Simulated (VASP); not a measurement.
# Li3VO4 (Li3VO4 (Pmn2_1)) (Pmn2_1) in VASP: relaxation of the atoms with LDA

Aim: the relaxation of the atoms of Li3VO4 (Li3VO4 (Pmn2_1)) with LDA.

Program: VASP 6.6.1. These are calculated values, not measurements. Logs are shortened: lines on timing, memory, paths and dates and some standing lists are left out, and cuts for length are marked.

## 1. The cell of the first run

Symmetry: Pmn2_1, No. 31, orthorhombic system. The conventional cell has a = 6.188 Å, b = 5.328 Å, c = 4.815 Å, α = 90.00°, β = 90.00°, γ = 90.00°. Within 2.5 Å of Li (site symmetry 1) lie 4 O at 1.90 to 1.93 Å. Li (site symmetry 1) has 4 O at 1.90 to 1.93 Å within 2.5 Å. Li (site symmetry m) has 4 O at 1.93 to 1.94 Å within 2.6 Å. Within 2.3 Å of V (site symmetry m) lie 4 O at 1.70 to 1.71 Å. O (site symmetry 1) has 1 V at 1.71 Å and 3 Li at 1.91 to 1.93 Å within 2.3 Å. O (site symmetry m) has 1 V at 1.70 Å and 3 Li at 1.90 to 1.93 Å within 2.3 Å. Within 2.3 Å of O (site symmetry 1) lie 1 V at 1.71 Å and 3 Li at 1.91 to 1.93 Å. O (site symmetry m) has 1 V at 1.70 Å and 3 Li at 1.92 to 1.94 Å within 2.3 Å.

## 2. Relaxation of the atoms, LDA

Input file INCAR:

```
ALGO = Normal
EDIFF = 1E-6
EDIFFG = -0.01
ENCUT = 520
GGA = CA
IBRION = 2
ISIF = 2
ISMEAR = -1
LASPH = T
LCHARG = F
LREAL = Auto
LWAVE = F
NCORE = 4
NELM = 80
NSW = 100
PREC = Accurate
SIGMA = 0.01
```

Input file KPOINTS:

```
k-points
0
Gamma
  1 1 2
```

Input file POSCAR:

```
Li3VO4
1.0
   12.3769927700      5.3281041000      0.0000000000
   -6.1884963900      5.3281041000      0.0000000000
    0.0000000000      0.0000000000      4.8145778200
Li V O
18 6 24
Direct
    0.3048672900      0.3623095700      0.0108647600
    0.6382006200      0.0289762400      0.0108647600
    0.9715339500      0.6956429100      0.0108647600
    0.1951327100      0.1376904300      0.5108647600
    0.5284660500      0.8043570900      0.5108647600
    0.8617993800      0.4710237600      0.5108647600
    0.0267493800      0.3060737600      0.5108647600
    0.3600827100      0.9727404300      0.5108647600
    0.6934160500      0.6394070900      0.5108647600
    0.1399172900      0.5272595700      0.0108647600
    0.4732506200      0.1939262400      0.0108647600
    0.8065839500      0.8605929100      0.0108647600
    0.2231195100      0.9462390100      0.0112903800
    0.5564528400      0.6129056800      0.0112903800
    0.8897861700      0.2795723500      0.0112903800
    0.2768804900      0.5537609900      0.5112903800
    0.6102138300      0.2204276500      0.5112903800
    0.9435471600      0.8870943200      0.5112903800
    0.0563109000      0.1126217900      0.0014975600
    0.3896442300      0.7792884600      0.0014975600
    0.7229775600      0.4459551300      0.0014975600
    0.1103557700      0.7207115400      0.5014975600
    0.4436891000      0.3873782100      0.5014975600
    0.7770224400      0.0540448700      0.5014975600
    0.1826054600      0.1381444300      0.1112662800
    0.5159387900      0.8048110900      0.1112662800
    0.8492721300      0.4714777600      0.1112662800
    0.0570733700      0.1141467500      0.6487197500
    0.3904067100      0.7808134100      0.6487197500
    0.7237400400      0.4474800800      0.6487197500
    0.0312278000      0.2895220900      0.1112662800
    0.3645611300      0.9561887600      0.1112662800
    0.6978944600      0.6228554200      0.1112662800
    0.3173945400      0.3618555700      0.6112662800
    0.6507278700      0.0285222400      0.6112662800
    0.9840612100      0.6951889100      0.6112662800
    0.1354388700      0.5438112400      0.6112662800
    0.4687722000      0.2104779100      0.6112662800
    0.8021055400      0.8771445800      0.6112662800
    0.2117628600      0.9235257200      0.6100262300
    0.5450962000      0.5901923900      0.6100262300
    0.8784295300      0.2568590600      0.6100262300
    0.2882371400      0.5764742800      0.1100262300
    0.6215704700      0.2431409400      0.1100262300
    0.9549038000      0.9098076100      0.1100262300
    0.1095932900      0.7191865900      0.1487197500
    0.4429266300      0.3858532500      0.1487197500
    0.7762599600      0.0525199200      0.1487197500
```

Potentials or basis: VASP PAW LDA potentials, release 64 (Li_sv, V_sv, O).

Run with:

```sh
cat potpaw_LDA.64/Li_sv/POTCAR potpaw_LDA.64/V_sv/POTCAR potpaw_LDA.64/O/POTCAR > POTCAR
mpirun -np 4 vasp_std > vasp.out
```

OUTCAR:

```text
EDIFF = 1E-6
   EDIFFG = -0.01
   ENCUT = 520
   GGA = CA
   IBRION = 2
   ISIF = 2
   ISMEAR = -1
   LASPH = T
   LREAL = Auto
   NELM = 80
   NSW = 100
   PREC = Accurate

 ion  position               nearest neighbor table
   1  0.305  0.362  0.011-  47 1.90  25 1.91  43 1.92  34 1.93
   2  0.638  0.029  0.011-  48 1.90  26 1.91  44 1.92  35 1.93
   3  0.972  0.696  0.011-  46 1.90  27 1.91  45 1.92  36 1.93
   4  0.195  0.138  0.511-  28 1.90  34 1.91  40 1.92  25 1.93
   5  0.528  0.804  0.511-  29 1.90  35 1.91  41 1.92  26 1.93
   6  0.862  0.471  0.511-  30 1.90  36 1.91  42 1.92  27 1.93
[... 40 lines left out ...]
  47  0.443  0.386  0.149-  23 1.70  11 1.90   1 1.90  14 1.93
  48  0.776  0.053  0.149-  24 1.70  12 1.90   2 1.90  15 1.93

  Warning from LATTYP: Monoclinic adjustment (A1->A3, A2->A1, A3->A2)!
  Warning from LATTYP: Got some problem with cell dimensions!
  Tried to take original basis but could not verify dimensions!
  LATTYP: Found a simple monoclinic cell.
 ALAT       =     8.1661607178
 B/A-ratio  =     0.5895766672
 C/A-ratio  =     1.5090120502
 COS(beta)  =    -0.1836415889

  Lattice vectors:

 A1 = (  -6.1884963900,   5.3281041000,   0.0000000000)
 A2 = (   0.0000000000,   0.0000000000,  -4.8145778200)
 A3 = (  -6.1884963800, -10.6562082000,   0.0000000000)

Analysis of symmetry for initial positions (statically):
=====================================================================
 Subroutine PRICEL returns following result:

  LATTYP: Found a simple orthorhombic cell.
 ALAT       =     4.8145778200
 B/A-ratio  =     1.1066607082
 C/A-ratio  =     1.2853663511

  Lattice vectors:

 A1 = (   0.0000000000,   0.0000000000,   4.8145778200)
 A2 = (  -0.0000000652,   5.3281041000,   0.0000000000)
 A3 = (  -6.1884963248,  -0.0000000000,   0.0000000000)

   3 primitive cells build up your supercell.

 Routine SETGRP: Setting up the symmetry group for a
 simple monoclinic supercell.

 Subroutine GETGRP returns: Found  2 space group operations
 (whereof  1 operations were pure point group operations)
 out of a pool of  4 trial point group operations.

The static configuration has the point symmetry C_1 .
 The point group associated with its full space group is C_2 .

Analysis of symmetry for dynamics (positions and initial velocities):
=====================================================================
 Subroutine PRICEL returns following result:

  LATTYP: Found a simple orthorhombic cell.
 ALAT       =     4.8145778200
 B/A-ratio  =     1.1066607082
[... 149 lines left out ...]
   LHFCALC =     F    Hartree Fock is set to
   AEXX    =    0.0000 exact exchange contribution
   IVDW    =     0    specifies the selected vdW correction
   LEPSILON=     F    determine dielectric tensor
   LRPA    =     F    only Hartree local field effects (RPA)
 conjugate gradient relaxation of ions
 non-spin polarized calculation
  energy-cutoff  :      520.00
  volume of cell :      476.25
 maximum number of plane-waves:     12810
   NGX = 51   NGY = 31   NGZ = 17

--------------------------------------- Ionic step        1  -------------------------------------------

 number of electron     275.9999914 magnetization

 Free energy of the ion-electron system (eV)
  ---------------------------------------------------
  ext. energy  EPLUGINS =         0.00000000
  ---------------------------------------------------
  free energy    TOTEN  =      -349.97580057 eV

  energy without entropy =     -349.97580057  energy(sigma->0) =     -349.97580057

------------------------ aborting loop because EDIFF is reached ----------------------------------------

  FORCE on cell =-STRESS in cart. coord.  units (eV):
  Direction    XX          YY          ZZ          XY          YZ          ZX
  --------------------------------------------------------------------------------------
  -------------------------------------------------------------------------------------
  Total        2.9591953      2.6794544      3.7553505      0.0835654      0.0000000      0.0000000
  in kB        9.9551294      9.0140434     12.6335018      0.2811251      0.0000000      0.0000000
  external PRESSURE =      10.5342249 kB  Pullay stress =       0.0000000 kB
[... 227 lines left out ...]
  FREE ENERGIE OF THE ION-ELECTRON SYSTEM (eV)
  ---------------------------------------------------
  free  energy   TOTEN  =      -349.9910829741 eV

  energy  without entropy=     -349.9910829741  energy(sigma->0) =     -349.99108297

[... ionic steps 4 to 9 ...]

--------------------------------------- Ionic step       10  -------------------------------------------

 number of electron     275.9999923 magnetization

------------------------ aborting loop because EDIFF is reached ----------------------------------------
[... 159 lines left out ...]
--------------------------------------- Ionic step       12  -------------------------------------------

 number of electron     275.9999924 magnetization

 Free energy of the ion-electron system (eV)
  ---------------------------------------------------
  ext. energy  EPLUGINS =         0.00000000
  ---------------------------------------------------
  free energy    TOTEN  =      -349.99180029 eV

  energy without entropy =     -349.99180029  energy(sigma->0) =     -349.99180029

 E-fermi :   1.0883     XC(G=0): -10.5064

 val. band max:        0.7223307758   @ k =   0.0000   0.0000   0.5000
 cond. band min:       4.8591768801   @ k =   0.0000   0.0000   0.5000
 fundamental gap:      4.1368461043
 Fermi energy:         1.0882829049

 k-point     1 :       0.0000    0.0000    0.0000
  band No.  band energies     occupation
      1     -61.5698      2.00000
      2     -61.5697      2.00000
      3     -61.5697      2.00000
      4     -61.5697      2.00000
      5     -61.5697      2.00000
      6     -61.5696      2.00000
[... 142 lines left out ...]
    149       5.0813      0.00000
    150       5.0817      0.00000

 k-point     2 :       0.0000    0.0000    0.5000
  band No.  band energies     occupation
      1     -61.5697      2.00000
      2     -61.5697      2.00000
      3     -61.5697      2.00000
      4     -61.5697      2.00000
      5     -61.5697      2.00000
      6     -61.5697      2.00000
[... 142 lines left out ...]
    149       4.9723      0.00000
    150       4.9723      0.00000
 [bands above 150 left out]

------------------------ aborting loop because EDIFF is reached ----------------------------------------

  FORCE on cell =-STRESS in cart. coord.  units (eV):
  Direction    XX          YY          ZZ          XY          YZ          ZX
  --------------------------------------------------------------------------------------
  -------------------------------------------------------------------------------------
  Total        0.3296424      0.1367234      1.4486548      0.0782709      0.0000000      0.0000000
  in kB        1.1089611      0.4599559      4.8734686      0.2633137      0.0000000      0.0000000
  external PRESSURE =       2.1474619 kB  Pullay stress =       0.0000000 kB
[... 63 lines left out ...]
  FREE ENERGIE OF THE ION-ELECTRON SYSTEM (eV)
  ---------------------------------------------------
  free  energy   TOTEN  =      -349.9918002883 eV

  energy  without entropy=     -349.9918002883  energy(sigma->0) =     -349.99180029

 reached required accuracy - stopping structural energy minimisation
```

Run time: 13 min. Hardware: 4 MPI ranks of AMD EPYC 7R13 (Zen 3), shared host; peak memory 0.2 GiB.

Results:

- Free energy: -349.9918 eV
- Energy gained by relaxing: 0.3 meV/atom
- Ionic steps: 12
- Largest force after relaxing: 0.008 eV/Å
- Band gap on the k mesh: 4.14 eV

Forces in eV/Å, atoms in the order of the input:
```
Li   0.000  0.000  0.001
Li   0.000  0.000  0.001
Li   0.000  0.000  0.001
Li   0.000  0.000  0.001
Li   0.000  0.000  0.001
Li   0.000  0.000  0.001
Li   0.001  0.001 -0.001
Li   0.001  0.001 -0.001
Li   0.001  0.001 -0.001
Li  -0.001 -0.001 -0.001
Li  -0.001 -0.001 -0.001
Li  -0.001 -0.001 -0.001
Li  -0.002  0.002 -0.002
Li  -0.002  0.002 -0.002
Li  -0.002  0.002 -0.002
Li   0.002 -0.002 -0.002
Li   0.002 -0.002 -0.002
Li   0.002 -0.002 -0.002
V   -0.004 -0.004  0.005
V   -0.004 -0.004  0.005
V   -0.004 -0.004  0.005
V    0.004  0.004  0.005
V    0.004  0.004  0.005
V    0.004  0.004  0.005
O   -0.002 -0.002  0.001
O   -0.002 -0.002  0.001
O   -0.002 -0.002  0.001
O    0.001 -0.003 -0.003
O    0.001 -0.003 -0.003
O    0.001 -0.003 -0.003
O    0.000 -0.002  0.000
O    0.000 -0.002  0.000
O    0.000 -0.002  0.000
O    0.002  0.002  0.001
O    0.002  0.002  0.001
O    0.002  0.002  0.001
O    0.000  0.002  0.000
O    0.000  0.002  0.000
O    0.000  0.002  0.000
O    0.001  0.000 -0.001
O    0.001  0.000 -0.001
O    0.001  0.000 -0.001
O   -0.001  0.000 -0.001
O   -0.001  0.000 -0.001
O   -0.001  0.000 -0.001
O   -0.001  0.003 -0.003
O   -0.001  0.003 -0.003
O   -0.001  0.003 -0.003
```

Step by step:
```
step  energy change (eV)  largest force (eV/Å)  pressure (GPa)
   1              0.0000                0.2411            1.05
   2              0.0007                0.2674           -0.61
   3             -0.0153                0.0302            0.22
   4             -0.0154                0.0717            0.21
   5             -0.0155                0.0353            0.22
   6             -0.0158                0.0194            0.21
   7             -0.0159                0.0107            0.23
   8             -0.0159                0.0122            0.22
   9             -0.0159                0.0151            0.23
  10             -0.0159                0.0162            0.22
  11             -0.0159                0.0134            0.22
  12             -0.0160                0.0077            0.21
```

Final structure:
```yaml
crystal:
  lattice:
    - [12.37699, 5.32810, 0.00000]
    - [-6.18850, 5.32810, 0.00000]
    - [0.00000, 0.00000, 4.81458]
  atoms:
    - { symbol: Li, position: [0.30476, 0.36218, 0.01094] }
    - { symbol: Li, position: [0.63809, 0.02885, 0.01094] }
    - { symbol: Li, position: [0.97142, 0.69551, 0.01094] }
    - { symbol: Li, position: [0.19524, 0.13782, 0.51094] }
    - { symbol: Li, position: [0.52858, 0.80449, 0.51094] }
    - { symbol: Li, position: [0.86191, 0.47115, 0.51094] }
    - { symbol: Li, position: [0.02689, 0.30632, 0.51090] }
    - { symbol: Li, position: [0.36022, 0.97298, 0.51090] }
    - { symbol: Li, position: [0.69355, 0.63965, 0.51090] }
    - { symbol: Li, position: [0.13978, 0.52702, 0.01090] }
    - { symbol: Li, position: [0.47311, 0.19368, 0.01090] }
    - { symbol: Li, position: [0.80645, 0.86035, 0.01090] }
    - { symbol: Li, position: [0.22334, 0.94640, 0.01090] }
    - { symbol: Li, position: [0.55667, 0.61307, 0.01090] }
    - { symbol: Li, position: [0.89001, 0.27973, 0.01090] }
    - { symbol: Li, position: [0.27666, 0.55360, 0.51090] }
    - { symbol: Li, position: [0.60999, 0.22027, 0.51090] }
    - { symbol: Li, position: [0.94333, 0.88693, 0.51090] }
    - { symbol: V, position: [0.05622, 0.11272, 0.00152] }
    - { symbol: V, position: [0.38955, 0.77939, 0.00152] }
    - { symbol: V, position: [0.72288, 0.44606, 0.00152] }
    - { symbol: V, position: [0.11045, 0.72061, 0.50152] }
    - { symbol: V, position: [0.44378, 0.38728, 0.50152] }
    - { symbol: V, position: [0.77712, 0.05394, 0.50152] }
    - { symbol: O, position: [0.18286, 0.13800, 0.11189] }
    - { symbol: O, position: [0.51619, 0.80466, 0.11189] }
    - { symbol: O, position: [0.84952, 0.47133, 0.11189] }
    - { symbol: O, position: [0.05689, 0.11394, 0.64775] }
    - { symbol: O, position: [0.39022, 0.78061, 0.64775] }
    - { symbol: O, position: [0.72355, 0.44728, 0.64775] }
    - { symbol: O, position: [0.03097, 0.29018, 0.11137] }
    - { symbol: O, position: [0.36431, 0.95685, 0.11137] }
    - { symbol: O, position: [0.69764, 0.62352, 0.11137] }
    - { symbol: O, position: [0.31714, 0.36200, 0.61189] }
    - { symbol: O, position: [0.65048, 0.02867, 0.61189] }
    - { symbol: O, position: [0.98381, 0.69534, 0.61189] }
    - { symbol: O, position: [0.13569, 0.54315, 0.61137] }
    - { symbol: O, position: [0.46903, 0.20982, 0.61137] }
    - { symbol: O, position: [0.80236, 0.87648, 0.61137] }
    - { symbol: O, position: [0.21210, 0.92417, 0.61052] }
    - { symbol: O, position: [0.54543, 0.59084, 0.61052] }
    - { symbol: O, position: [0.87877, 0.25750, 0.61052] }
    - { symbol: O, position: [0.28790, 0.57583, 0.11052] }
    - { symbol: O, position: [0.62123, 0.24250, 0.11052] }
    - { symbol: O, position: [0.95457, 0.90916, 0.11052] }
    - { symbol: O, position: [0.10978, 0.71939, 0.14775] }
    - { symbol: O, position: [0.44311, 0.38606, 0.14775] }
    - { symbol: O, position: [0.77645, 0.05272, 0.14775] }
```

Levels at points of the mesh, in eV from the valence-band top:
```csv
k point,band 136,band 137,band 138,band 139,band 140,band 141
"(0.00, 0.00, 0.00)",-0.10,-0.10,-0.10,4.16,4.16,4.19
"(0.00, 0.00, 0.50)",-0.09,0.00,0.00,4.14,4.14,4.14
```

Caveat: the k points lie up to 0.86 Å⁻¹ apart; the cutoff is under 1.25 times the usual one of these potentials, so pressure, stress and relaxed cells hold a basis-set (Pulay) error. A k mesh can miss the band edges.
